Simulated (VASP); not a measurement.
Ga2Au2O3 (a cell with a defect), 7 atoms in the cell. The cell holds a defect, 7 atoms: a = 3.049 Å, b = 3.049 Å, c = 12.436 Å, α = 90.00°, β = 90.00°, γ = 120.00°.  The cell isn't the ideal one: one O removed and a neighbour moved into its place, atoms relaxed.

| Property | Result |
| --- | --- |
| Program | VASP 6.6.1 |
| Task | single point |
| Functional | PBE |
| Potentials or basis | VASP PAW PBE potentials, release 64 (Ga_d, Au, O) |
| Cutoff | 520 eV |
| k mesh | 5 × 5 × 2 |
| Occupations | gaussian, width 0.05 eV |
| Spin | no spin polarisation |
| Dipole correction | no |
| Further INCAR settings | ALGO = Normal; EDIFF = 1e-07; NBANDS = 42 |

Potentials or basis: VASP PAW PBE potentials, release 64 (Ga_d, Au, O).

Run with:

```console
$ cat potpaw_PBE.64/Ga_d/POTCAR potpaw_PBE.64/Au/POTCAR potpaw_PBE.64/O/POTCAR > POTCAR
$ mpirun -np 1 vasp_std > vasp.out
```

Hardware: 1 thread of Intel(R) Xeon(R) Platinum 8259CL CPU @ 2.50GHz (Skylake/Cascade Lake), on a shared host.

Question: How long does it take, and how much memory?

Answer: Wall time 58 s on 1 thread of Intel(R) Xeon(R) Platinum 8259CL CPU @ 2.50GHz (Skylake/Cascade Lake), with other jobs on the host, peak memory 0.24 GiB. Counts: scf iterations 17, k points 10.
